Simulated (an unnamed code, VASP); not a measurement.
# Cross-check of Al32O47 (V_O) between VASP and the unnamed code, part 2 of 3

Aim: how closely do two programs agree when they are given the same cell, functional and k mesh? Of the first pair: The structure shown is the start of the unnamed-code relaxation below; VASP solves that cell, so the two are compared at the walk's first step.

VASP 6.6.1 and the unnamed code.

So far. Step 3 (VASP: single point, PBEsol, start cell, pair 1): The run ends at a pressure of 1.01 GPa, with forces up to 2.0 eV/Å.

### 4. Differences

Known differences besides the potentials themselves: fixed occupations in the unnamed code, narrow Gaussian smearing in VASP; the cutoff is 420 eV in the unnamed code and 520 eV in VASP (PREC = Accurate, projectors in real space); the unnamed code makes its cores anew for this functional, VASP keeps those of its PBE data sets. Total energies have different zeros and are not compared.

Forces on 9 of the 79 atoms, those with the largest forces and the largest differences (eV/Å; atoms numbered as in POSCAR):

```tsv
atom	unnamed code x, y, z	VASP x, y, z
Al1	1.480, 1.260, 0.215	1.492, 1.261, 0.217
Al2	1.753, 0.042, 0.057	1.764, 0.049, 0.051
Al3	-1.041, 0.045, 0.650	-1.051, 0.026, 0.662
Al7	1.456, -0.480, -0.746	1.466, -0.485, -0.738
Al13	-1.464, -0.792, 0.041	-1.474, -0.795, 0.049
Al14	-1.854, -0.639, -0.199	-1.873, -0.645, -0.209
Al17	-0.734, -0.673, -1.360	-0.746, -0.686, -1.367
Al27	1.129, -0.531, -0.984	1.134, -0.538, -0.986
O78	0.714, 0.485, 0.757	0.737, 0.490, 0.772
```

The forces differ by 7.2 meV/Å r.m.s., which is 1.1 % of the r.m.s. force of 0.641 eV/Å (both taken over all components).

### 5. The unnamed code: relaxation, PBEsol

The two programs are compared at the cell with which this relaxation starts, whose forces are those of its first step.

The structure compared here is the start of the unnamed-code relaxation; VASP solves that cell, so the two are compared at the walk's first step.

Input file input.yaml:

```yaml
crystal:
  lattice:
    - [2.38693371, 1.37809682, 4.33826903]
    - [-2.38693371, 1.37809682, 4.33826903]
    - [0.0, -2.75619364, 4.33826903]
  atoms:
    - { symbol: Al, position: [0.64792089, 0.64792089, 0.64792089] }
    - { symbol: Al, position: [0.85207911, 0.85207911, 0.85207911] }
    - { symbol: Al, position: [0.14792089, 0.14792089, 0.14792089] }
    - { symbol: Al, position: [0.35207911, 0.35207911, 0.35207911] }
    - { symbol: O, position: [0.44414023, 0.05585977, 0.75] }
    - { symbol: O, position: [0.94414023, 0.25, 0.55585977] }
    - { symbol: O, position: [0.05585977, 0.75, 0.44414023] }
    - { symbol: O, position: [0.75, 0.44414023, 0.05585977] }
    - { symbol: O, position: [0.25, 0.55585977, 0.94414023] }
    - { symbol: O, position: [0.55585977, 0.94414023, 0.25] }
  supercell: [2, 2, 2]
  defects: [{ vacancy: 48 }]
total_charge: 2
basis:
  ecutwfc: 420
  xc_grid: 2
hamiltonian:
  xc: pbesol
kpoints:
  mp_grid: { grid: [1, 1, 1], shift: [0.25, 0.25, 0.25] }
scf:
  occupations: { method: fixed }
  max_iter: 80
output:
  forces: true
  charged_corrections: { epsilon: [3.3, 3.3, 3.26], static_epsilon: [9.72, 9.72, 11.81] }
relax:
  f_tol: 0.02
  max_steps: 80
  random_displacement: { amplitude: 0.05, seed: 6128 }
checkpoint:
  write: "../qp2.relax.run"
  compress: false
  write_wavefunctions: true
  write_every: 100000
```

Run with:

```sh
dft run input.yaml --threads 8 --pin off --max-ram 22609MiB --backend cpu --events-out ev --progress --plain --runs-dir out
```

Numbers of over 12 decimals in the logs are rounded to 6 here.

Output:

```text
[...]
Crystal: 79 atoms, lattice volume = 684.980 Å³
Basis set: ecut = 420 eV, 13367 PW (Γ), exchange–correlation on 144×144×144 points (8 copies of the dense FFT grid, shifted against one another)
Bands: 267, of which v1, the nominal top of the filled ones, is band 188 counted from 1 (187 counted from 0)
Symmetry: 1 space group operations
k-points: 1
[...]
SCF iter   1: F=—  HF=-43283.795284 eV  |F-HF|=—  |Δ(HF+E_count)|=         —  Δρ=1.35e-2  dr2=6.76e0  ethr=1.77e-3  ⟨swp⟩=4.0  Hψ=848  notcnv=0  defer=77
[...]
- { symbol: O, position: [0.223535, 0.027890, 0.874732] }
    - { symbol: O, position: [0.478130, 0.129856, 0.764825] }
[...]
- { symbol: Al, position: [0.825189, 0.820486, 0.826280] }
    - { symbol: Al, position: [0.925725, 0.924870, 0.929423] }
    - { symbol: Al, position: [0.573426, 0.572914, 0.572747] }
    - { symbol: Al, position: [0.675014, 0.670328, 0.678410] }
[...]
- { symbol: O, position: [0.525727, 0.865873, 0.729390] }
    - { symbol: O, position: [0.867834, 0.727439, 0.529778] }
    - { symbol: O, position: [0.624467, 0.777597, 0.972464] }
    - { symbol: O, position: [0.770764, 0.985241, 0.620234] }
```

Run time: 33 s. Hardware: 8 threads of Arm Neoverse V2, shared host; peak memory 1.4 GiB.

### 6. VASP: single point, PBEsol, start cell, pair 2

The same cell, functional and mesh now go to VASP, with its own data sets.

Input file INCAR:

```
SYSTEM = Al32O47
PREC = Accurate
ENCUT = 520
EDIFF = 1E-06
NELM = 120
ISMEAR = 0
SIGMA = 0.01
LREAL = Auto
ALGO = Normal
GGA = PS
NELECT = 376
NBANDS = 248
LORBIT = 11
LWAVE = .FALSE.
LCHARG = .FALSE.
ISIF = 2
ISYM = 0
LASPH = .TRUE.
GGA_COMPAT = .FALSE.
EFERMI = MIDGAP
NCORE = 2
```

Input file POSCAR:

```
Al32O47
1.0
    4.7738674274      2.7561936443      8.6765380597
   -4.7738674274      2.7561936443      8.6765380597
    0.0000000000     -5.5123872885      8.6765380597
Al O
32 47
Direct
    0.3252660075      0.3292633955      0.3204872387
    0.4289781225      0.4292864678      0.4200723367
    0.0685664431      0.0779969521      0.0728274479
    0.1703518739      0.1780638602      0.1802781953
    0.3217819860      0.3226808379      0.8301663326
    0.4311994017      0.4223007466      0.9276083875
    0.0716968371      0.0730018587      0.5714909822
    0.1737378501      0.1749590822      0.6737126900
    0.3196293083      0.8294402817      0.3217936636
    0.4316288279      0.9261082067      0.4212959039
    0.0713649926      0.5709944934      0.0801843393
    0.1716346268      0.6738408645      0.1782110226
    0.3248682158      0.8223694632      0.8196481783
    0.4212828455      0.9303941766      0.9238849433
    0.0698792833      0.5753424192      0.5792187284
    0.1769747021      0.6742717125      0.6718479243
    0.8272688320      0.3179298030      0.3243114291
    0.9261440462      0.4281897071      0.4292755496
    0.5689894395      0.0738137699      0.0794331199
    0.6823494171      0.1731419376      0.1741872957
    0.8179366559      0.3275271429      0.8243383137
    0.9297006290      0.4222738860      0.9226700338
    0.5784483883      0.0681604432      0.5745104591
    0.6791523658      0.1724589905      0.6725778893
    0.8218109614      0.8192350625      0.3285339955
    0.9223179926      0.9277749937      0.4310955319
    0.5689136731      0.5725373598      0.0788772739
    0.6768829672      0.6779215381      0.1700173659
    0.8251807878      0.8221396476      0.8289385116
    0.9250613942      0.9259225409      0.9314525429
    0.5742119414      0.5770503110      0.5679645749
    0.6810003618      0.6758234271      0.6706025738
    0.2260350031      0.0229883088      0.3730834504
    0.4723249997      0.1307692224      0.2738935751
    0.0308477395      0.3691499703      0.2255026870
    0.3738371752      0.2182520000      0.0274908880
    0.1287375768      0.2774924408      0.4740507980
    0.2797230266      0.4681329508      0.1224168144
    0.2202268108      0.0314199338      0.8700294277
    0.4756227918      0.1232793248      0.7809023535
    0.0335499970      0.3735491748      0.7174940626
    0.3797547993      0.2186458008      0.5300741363
    0.1212787708      0.2836427266      0.9725608483
    0.2806760357      0.4675618287      0.6227039696
    0.2180984572      0.5335414441      0.3724511743
    0.4670717314      0.6232168300      0.2822654363
    0.0234638488      0.8731057925      0.2275804440
    0.3780253645      0.7157999308      0.0293626551
    0.1188837009      0.7785855146      0.4753263532
    0.2786057278      0.9747348203      0.1273029663
    0.2188829982      0.5341900365      0.8734912589
    0.4711061214      0.6215229503      0.7768213805
    0.0269042335      0.8695776133      0.7251675833
    0.3693498976      0.7263223159      0.5299935651
    0.1205197144      0.7811138863      0.9760034116
    0.2793939303      0.9672261858      0.6237897050
    0.7182227994      0.0289629801      0.3727440742
    0.9709665031      0.1208840361      0.2839219080
    0.5275292501      0.3810117754      0.2183531267
    0.8787081433      0.2162651559      0.0305763074
    0.7766121808      0.4703248735      0.1223491654
    0.7198008620      0.0292988633      0.8709919406
    0.9727374739      0.1208346798      0.7763160307
    0.5301486486      0.3729394233      0.7264184090
    0.8727979205      0.2252531264      0.5314904710
    0.6312068312      0.2758913505      0.9706932701
    0.7797527027      0.4770622694      0.6214143272
    0.7163238158      0.5275246893      0.3782470707
    0.9723261203      0.6285134726      0.2719366098
    0.5228581954      0.8802803539      0.2226769433
    0.8740979967      0.7233887424      0.0324379961
    0.6258637051      0.7765032046      0.4771211865
    0.7768678516      0.9747066090      0.1285280512
    0.7158636759      0.5290005060      0.8782023999
    0.9680175629      0.6258593390      0.7760369805
    0.5274305326      0.8757979779      0.7267226144
    0.8749403303      0.7185271053      0.5260979802
    0.6188261046      0.7814653089      0.9739143882
    0.7836398788      0.9680561855      0.6226428550
```

Input file KPOINTS:

```
Points of the shifted mesh
1
Reciprocal
 0.2500000000  0.2500000000  0.2500000000 1
```

PAW data sets: Al and O (PBE family, release 64).

Run with:

```sh
mpirun -np 8 vasp_std
```

Output:

```text
[banner, memory and clock lines left out]
running    8 mpi-ranks, on    1 nodes
[...]
[... a notice as in an earlier step ...]

 LDA part: xc-table for (Slater+PW92), standard interpolation
 POSCAR, INCAR and KPOINTS ok, starting setup
[...]
entering main loop
       N       E                     dE             d eps       ncg     rms          rms(c)
DAV:   1     0.190650967168E+04    0.19065E+04   -0.19770E+05   504   0.144E+03
DAV:   2    -0.549650285348E+03   -0.24562E+04   -0.23895E+04   584   0.314E+02
DAV:   3    -0.687943968526E+03   -0.13829E+03   -0.13762E+03   616   0.774E+01
DAV:   4    -0.689430826722E+03   -0.14869E+01   -0.14838E+01   592   0.879E+00
DAV:   5    -0.689454307366E+03   -0.23481E-01   -0.23461E-01   600   0.104E+00BRMIX: very serious problems
 the old and the new charge density differ
 old charge density:   378.00000 new  376.00000
    0.462E+01
DAV:   6    -0.631097831823E+03    0.58356E+02   -0.22632E+02   568   0.292E+01    0.171E+01
DAV:   7    -0.630335834612E+03    0.76200E+00   -0.64739E+00   576   0.584E+00    0.923E+00
DAV:   8    -0.629969129526E+03    0.36671E+00   -0.85074E-01   592   0.260E+00    0.266E+00
DAV:   9    -0.629958588068E+03    0.10541E-01   -0.13232E-01   592   0.870E-01    0.778E-01
[...]
DAV:  14    -0.629957857484E+03    0.65576E-05   -0.94418E-05   584   0.235E-02    0.104E-02
DAV:  15    -0.629957856637E+03    0.84646E-06   -0.15107E-05   584   0.101E-02    0.580E-03
DAV:  16    -0.629957856618E+03    0.19638E-07   -0.24755E-06   400   0.412E-03
   1 F= -.62995786E+03 E0= -.62995786E+03  d E =-.113023-164
```

OUTCAR, selected parts (step 6):

```text
  FREE ENERGIE OF THE ION-ELECTRON SYSTEM (eV)
  ---------------------------------------------------
  free  energy   TOTEN  =      -629.9578566178 eV

  energy  without entropy=     -629.9578566178  energy(sigma->0) =     -629.95785662
```

The cell is charged against a uniform background.

The run ends at a pressure of -4.74 GPa, with forces up to 4.8 eV/Å.

### 7. Comparison

Forces on 8 of the 79 atoms, those with the largest forces and the largest differences (eV/Å; atoms numbered as in POSCAR):

```tsv
atom	unnamed code x, y, z	VASP x, y, z
Al2	-3.387, -1.125, -2.012	-3.357, -1.148, -2.019
Al17	0.372, 3.422, 2.065	0.345, 3.401, 2.062
Al23	0.626, -2.618, -2.916	0.620, -2.604, -2.894
Al24	0.503, -3.380, 3.383	0.490, -3.359, 3.370
Al26	2.135, 1.043, -1.669	2.142, 1.056, -1.685
O40	-0.310, 2.483, -0.148	-0.315, 2.484, -0.148
O46	0.602, 0.483, 0.687	0.589, 0.511, 0.710
O79	-2.655, 0.599, 0.025	-2.663, 0.581, 0.037
```

The forces differ by 10 meV/Å r.m.s., which is 1.1 % of the r.m.s. force of 0.924 eV/Å (both taken over all components). The cell carries a charge of +2 e against a uniform background, so its pressure also hangs on how the neutralising background is counted, and in a defect's cell a gap may be the spacing between its levels.

### 8. The unnamed code: single point, PBEsol, pair 3

With cell and atoms fixed, the geometry can't cause a difference; cores, projectors, grids and the points listed under the comparison can.

The cell is taken from a series of runs on this material, whose earlier steps may have relaxed, scaled, displaced or heated it; both programs get it as it stands.

Input file input.yaml:

```yaml
crystal:
  checkpoint: "../qm1_M1.relax.run"
  host: checkpoint
basis:
  ecutwfc: 420
  xc_grid: 2
hamiltonian:
  xc: pbesol
kpoints:
  mp_grid: { grid: [2, 2, 2], shift: [0.5, 0.5, 0.5] }
scf:
  occupations: { method: fermi_dirac, width: 0.01 }
  max_iter: 80
output:
  forces: true
  eigenvalues: true
  charged_corrections: { defect_position: [0.625, 0.278073, 0.471927] }
checkpoint:
  read: "../qm1_M1.relax.run"
  write: "../qm1_M1.point_neutral.run"
  compress: false
  write_wavefunctions: false
  write_every: 100000
```

Run with:

```sh
dft run input.yaml --threads 8 --pin off --max-ram 22609MiB --backend cpu --events-out ev --progress --plain --runs-dir out
```

Output:

```text
Warning: checkpoint.read: spin treatment differs: saved collinear, current unpolarized; the saved charge density seeds this run and the saved magnetisation is not carried: this deck is unpolarised; the saved density holds an absolute magnetisation of 1.0e0 μB; saved orbitals and DFT+U occupations are not carried; the saved PAW projector densities are carried summed over spin
[...]
max |Σ_I F_I| component: 1.10e-6 eV/Å
--- Band table (eV) ---
  k-point 0: bands = [... 185 lower, 7.2076, 7.3470, 7.3771, 9.6100, 13.8524, 14.4013, 14.6137, 14.9369, ... 26 higher]
  k-point 1: bands = [... 185 lower, 7.2027, 7.2949, 7.3384, 9.7061, 14.1324, 14.3162, 14.8002, 15.0893, ... 26 higher]
  k-point 2: bands = [... 185 lower, 7.2026, 7.2949, 7.3384, 9.7061, 14.1334, 14.3149, 14.8001, 15.0896, ... 26 higher]
  k-point 3: bands = [... 185 lower, 7.2118, 7.2996, 7.3172, 9.7045, 14.1277, 14.5100, 14.5763, 15.1974, ... 26 higher]
[key lines of the parts left out:]
SCF converged after 8 iterations
Free energy (F): -43265.562349 eV
Fermi energy:    11.784502 eV
```

The job ended after 28 s (8 threads of Arm Neoverse V2, shared host; peak memory 3.6 GiB).

(Continued in part 3 of 3.)

[Lines on the potential files, build, host, timing and source positions are cut from VASP's logs without a mark.]

[Logs are printed without paths, hosts, clocks, repeated set-up lines and the standing remarks that a program may print on its own settings, such as how far it seeks lower states.]

[Hosts, paths, dates, database ids (printed as entryN), source tags and the programs' standing remarks are cut or masked in the printed files.]

[VASP runs that did not converge can be left out without a line of their own.]
